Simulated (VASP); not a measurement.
# LaBi3 (Pm-3m) in VASP: further runs, part 2 of 3

VASP 6.6.1. Earlier steps stand in the parts before.

### Step 4. Single point, PBEsol

This run uses another cell than the first one, of 29.90 Å³/atom.

INCAR

```
PREC = Accurate
ENCUT = 520
EDIFF = 1E-6
ISMEAR = -1
SIGMA = 0.15
LREAL = F
LASPH = T
NELM = 80
ALGO = Normal
ISIF = 2
LWAVE = F
LCHARG = F
GGA = PS
NBANDS = 36
```

KPOINTS

```
regular mesh
0
Gamma
  5 5 5
```

POSCAR

```
LaBi3
1.0
    4.9267955528      0.0000000000      0.0000000000
    0.0000000000      4.9267955528      0.0000000000
    0.0000000000      0.0000000000      4.9267955528
La Bi
1 3
Direct
    0.0000000000      0.0000000000      0.0000000000
    0.5000000000      0.0000000000      0.5000000000
    0.0000000000      0.5000000000      0.5000000000
    0.5000000000      0.5000000000      0.0000000000
```

Potentials or basis: VASP PAW PBE potentials, release 64 (La, Bi_d).

Command:

```console
> cat potpaw_PBE.64/La/POTCAR potpaw_PBE.64/Bi_d/POTCAR > POTCAR
> mpirun -np 1 vasp_std > vasp.out
```

OUTCAR:

```text
PREC = Accurate
   ENCUT = 520
   EDIFF = 1E-6
   ISMEAR = -1
   LREAL = F
   LASPH = T
   NELM = 80
   ISIF = 2
   GGA = PS

 ion  position               nearest neighbor table
   1  0.000  0.000  0.000-   2 3.48   3 3.48   4 3.48   2 3.48   3 3.48   3 3.48   4 3.48   3 3.48
                             2 3.48   4 3.48   2 3.48   4 3.48
   2  0.500  0.000  0.500-   1 3.48   3 3.48   4 3.48   1 3.48   4 3.48   3 3.48   4 3.48   4 3.48
                             1 3.48   3 3.48   1 3.48   3 3.48
   3  0.000  0.500  0.500-   1 3.48   2 3.48   4 3.48   1 3.48   4 3.48   1 3.48   2 3.48   1 3.48
                             2 3.48   4 3.48   4 3.48   2 3.48
   4  0.500  0.500  0.000-   1 3.48   2 3.48   3 3.48   2 3.48   3 3.48   1 3.48   2 3.48   2 3.48
                             1 3.48   3 3.48   3 3.48   1 3.48

  LATTYP: Found a simple cubic cell.
 ALAT       =     4.9267955528

  Lattice vectors:

 A1 = (   4.9267955528,   0.0000000000,   0.0000000000)
 A2 = (   0.0000000000,   4.9267955528,   0.0000000000)
 A3 = (   0.0000000000,   0.0000000000,   4.9267955528)

Analysis of symmetry for initial positions (statically):
=====================================================================
 Subroutine PRICEL returns:
 Original cell was already a primitive cell.

 Routine SETGRP: Setting up the symmetry group for a
 simple cubic supercell.

 Subroutine GETGRP returns: Found 48 space group operations
 (whereof 48 operations were pure point group operations)
 out of a pool of 48 trial point group operations.

The static configuration has the point symmetry O_h .

Analysis of symmetry for dynamics (positions and initial velocities):
=====================================================================
 Subroutine PRICEL returns:
 Original cell was already a primitive cell.

 Routine SETGRP: Setting up the symmetry group for a
 simple cubic supercell.

 Subroutine GETGRP returns: Found 48 space group operations
 (whereof 48 operations were pure point group operations)
 out of a pool of 48 trial point group operations.

The dynamic configuration has the point symmetry O_h .

 Subroutine INISYM returns: Found 48 space group operations
 (whereof 48 operations are pure point group operations),
 and found     1 'primitive' translations

----------------------------------------------------------------------------------------

                                     Primitive cell

  volume of cell :     119.5897

  direct lattice vectors                    reciprocal lattice vectors
     4.926795553  0.000000000  0.000000000     0.202971686  0.000000000  0.000000000
     0.000000000  4.926795553  0.000000000     0.000000000  0.202971686  0.000000000
     0.000000000  0.000000000  4.926795553     0.000000000  0.000000000  0.202971686

  length of vectors
     4.926795553  4.926795553  4.926795553     0.202971686  0.202971686  0.202971686

  position of ions in fractional coordinates (direct lattice)
     0.000000000  0.000000000  0.000000000
     0.500000000  0.000000000  0.500000000
     0.000000000  0.500000000  0.500000000
     0.500000000  0.500000000  0.000000000

  ion indices of the primitive-cell ions
   primitive index   ion index
                 1           1
                 2           2
                 3           3
                 4           4

[... 26 lines left out ...]
 Following reciprocal coordinates:
            Coordinates               Weight
  0.000000  0.000000  0.000000      1.000000
  0.200000  0.000000  0.000000      6.000000
  0.400000  0.000000  0.000000      6.000000
  0.200000  0.200000  0.000000     12.000000
  0.400000  0.200000  0.000000     24.000000
  0.400000  0.400000  0.000000     12.000000
  0.200000  0.200000  0.200000      8.000000
  0.400000  0.200000  0.200000     24.000000
  0.400000  0.400000  0.200000     24.000000
  0.400000  0.400000  0.400000      8.000000
   k-points           NKPTS =     10   k-points in BZ     NKDIM =     10   number of bands    NBANDS=     36
   number of dos      NEDOS =    301   number of ions     NIONS =      4
   total plane-waves  NPLWV =  64000
   dimension x,y,z NGX =    40 NGY =   40 NGZ =   40
   dimension x,y,z NGXF=    80 NGYF=   80 NGZF=   80
   ions per type =               1   3
   NGX,Y,Z   is equivalent  to a cutoff of  13.50, 13.50, 13.50 a.u.
   NGXF,Y,Z  is equivalent  to a cutoff of  26.99, 26.99, 26.99 a.u.
 SYSTEM =  unknown system
   PREC   = accura    normal or accurate (medium, high low for compatibility)
   ISTART =      0    job   : 0-new  1-cont  2-samecut
   ICHARG =      2    charge: 1-file 2-atom 10-const
   ISPIN  =      1    spin polarized calculation?
   LNONCOLLINEAR =      F non collinear calculations
   LSORBIT =      F    spin-orbit coupling
   LASPH  =      T    aspherical Exc in radial PAW
   ENCUT  =  520.0 eV  38.22 Ry    6.18 a.u.   9.16  9.16  9.16*2*pi/ulx,y,z
   NELM   =     80;   NELMIN=  2; NELMDL= -5     # of ELM steps
   EDIFF  = 0.1E-05   stopping-criterion for ELM
   LREAL  =      F    real-space projection
   EDIFFG = 0.1E-04   stopping-criterion for IOM
   NSW    =      0    number of steps for IOM
   IBRION =     -1    ionic relax: 0-MD 1-quasi-New 2-CG
   NFREE  =      0    steps in history (QN), initial steepest desc. (CG)
   ISIF   =      2    stress and relaxation
   ISYM   =      2    0-nonsym 1-usesym 2-fastsym
   POTIM  = 0.5000    time-step for ionic-motion
   TEBEG  =    0.0;   TEEND  =   0.0 temperature during run
   PSTRESS=    0.0 pullay stress
   NELECT =      56.0000    total number of electrons
   NUPDOWN=      -1.0000    fix difference up-down
   EMIN   =  10.00;   EMAX   =-10.00  energy-range for DOS
   EFERMI =   0.00;   METHOD = LEGACY
   ISMEAR =    -1;   SIGMA  =   0.15  broadening in eV -4-tet -1-fermi 0-gaus
   EFERMI_NEDOS =   21; number of points for ismear=-14 and -15
   IALGO  =     38    algorithm
   IMIX   =      4    mixing-type and parameters
     AMIX     =   0.40;   BMIX     =  1.00
     AMIX_MAG =   1.60;   BMIX_MAG =  1.00
  volume/ion in A,a.u.               =      29.90       201.76
  Fermi-wavevector in a.u.,A,eV,Ry     =   1.271275  2.402362 21.988934  1.616141
  Thomas-Fermi vector in A             =   2.404217
   LORBIT       =      0    0 simple, 1 ext, 2 COOP (PROOUT), +10 PAW based schemes
   GGA     = PS    functional components
   LHFCALC =     F    Hartree Fock is set to
   AEXX    =    0.0000 exact exchange contribution
   IVDW    =     0    specifies the selected vdW correction
   LEPSILON=     F    determine dielectric tensor
   LRPA    =     F    only Hartree local field effects (RPA)
 non-spin polarized calculation
  energy-cutoff  :      520.00
  volume of cell :      119.59
 maximum number of plane-waves:      3229
 NGX is ok and might be reduce to    40
   NGX = 19   NGY = 19   NGZ = 19

 number of electron      55.9999981 magnetization

 Free energy of the ion-electron system (eV)
  ---------------------------------------------------
  ext. energy  EPLUGINS =         0.00000000
  ---------------------------------------------------
  free energy    TOTEN  =       -20.78532248 eV

  energy without entropy =      -20.62781470  energy(sigma->0) =      -20.70656859

 E-fermi :   8.8261     XC(G=0): -10.6091

 val. band max:        8.6603712250   @ k =   0.0000   0.0000   0.0000
 cond. band min:       8.8387027403   @ k =   0.4000   0.2000   0.0000
 fundamental gap:      0.1783315153
 Fermi energy:         8.8260963282

 k-point     1 :       0.0000    0.0000    0.0000
  band No.  band energies     occupation
      1     -24.1850      2.00000
      2     -13.9709      2.00000
      3     -13.9709      2.00000
      4     -13.9709      2.00000
      5     -13.9702      2.00000
      6     -13.8363      2.00000
[... 379 lines left out ...]
     35      10.9428      0.00000
     36      11.0700      0.00000

------------------------ aborting loop because EDIFF is reached ----------------------------------------

  FORCE on cell =-STRESS in cart. coord.  units (eV):
  Direction    XX          YY          ZZ          XY          YZ          ZX
  --------------------------------------------------------------------------------------
  -------------------------------------------------------------------------------------
  Total        0.2942726      0.2942726      0.2942726      0.0000000     -0.0000000      0.0000000
  in kB        3.9424555      3.9424555      3.9424555      0.0000000     -0.0000000      0.0000000
  external PRESSURE =       3.9424555 kB  Pullay stress =       0.0000000 kB

 VOLUME and BASIS-vectors are now :
 -----------------------------------------------------------------------------
  energy-cutoff  :      520.00
  volume of cell :      119.59
      direct lattice vectors                 reciprocal lattice vectors
     4.926795553  0.000000000  0.000000000     0.202971686  0.000000000  0.000000000
     0.000000000  4.926795553  0.000000000     0.000000000  0.202971686  0.000000000
     0.000000000  0.000000000  4.926795553     0.000000000  0.000000000  0.202971686

 POSITION                                       TOTAL-FORCE (eV/Angst)
 -----------------------------------------------------------------------------------
      0.00000      0.00000      0.00000         0.000000      0.000000      0.000000
      2.46340      0.00000      2.46340         0.000000      0.000000      0.000000
      0.00000      2.46340      2.46340         0.000000      0.000000      0.000000
      2.46340      2.46340      0.00000         0.000000      0.000000      0.000000
 -----------------------------------------------------------------------------------
    total drift:                               -0.000000     -0.000000     -0.000000

  FREE ENERGIE OF THE ION-ELECTRON SYSTEM (eV)
  ---------------------------------------------------
  free  energy   TOTEN  =       -20.7853224807 eV

  energy  without entropy=      -20.6278147023  energy(sigma->0) =      -20.70656859
```

stdout:

```text
POSCAR found type information on POSCAR LaBi
 POSCAR found :  2 types and       4 ions
 scaLAPACK will be used
 -----------------------------------------------------------------------------
|                                                                             |
|                                                                             |
|     You enforced a specific xc type in the INCAR file but a different       |
|     I HOPE YOU KNOW WHAT YOU ARE DOING!                                     |
|                                                                             |
 -----------------------------------------------------------------------------

 LDA part: xc-table for (Slater+PW92), standard interpolation
 POSCAR, INCAR and KPOINTS ok, starting setup
 FFT: planning ... GRIDC
 FFT: planning ... GRID_SOFT
 FFT: planning ... GRID
 WAVECAR not read
 entering main loop
```

It took 53 s on 1 thread of Intel Xeon Platinum 8275CL at 3.00GHz (Skylake/Cascade Lake), shared host; peak memory 0.26 GiB.

Results:

```yaml
Free_energy: -20.7853 eV
Pressure: 0.4 GPa
Band_gap_on_the_k_mesh: zero (bands 28 and 29 overlap by 1.64 eV)
```

Caveat: the PAW data sets were made with another functional, which shifts forces and pressure a little; spin-orbit coupling is left out, which moves the levels of the heavy elements.

(Part 2 of 3 ends here.)

The gap in the log of VASP goes by the Fermi energy; the results here count the filled bands.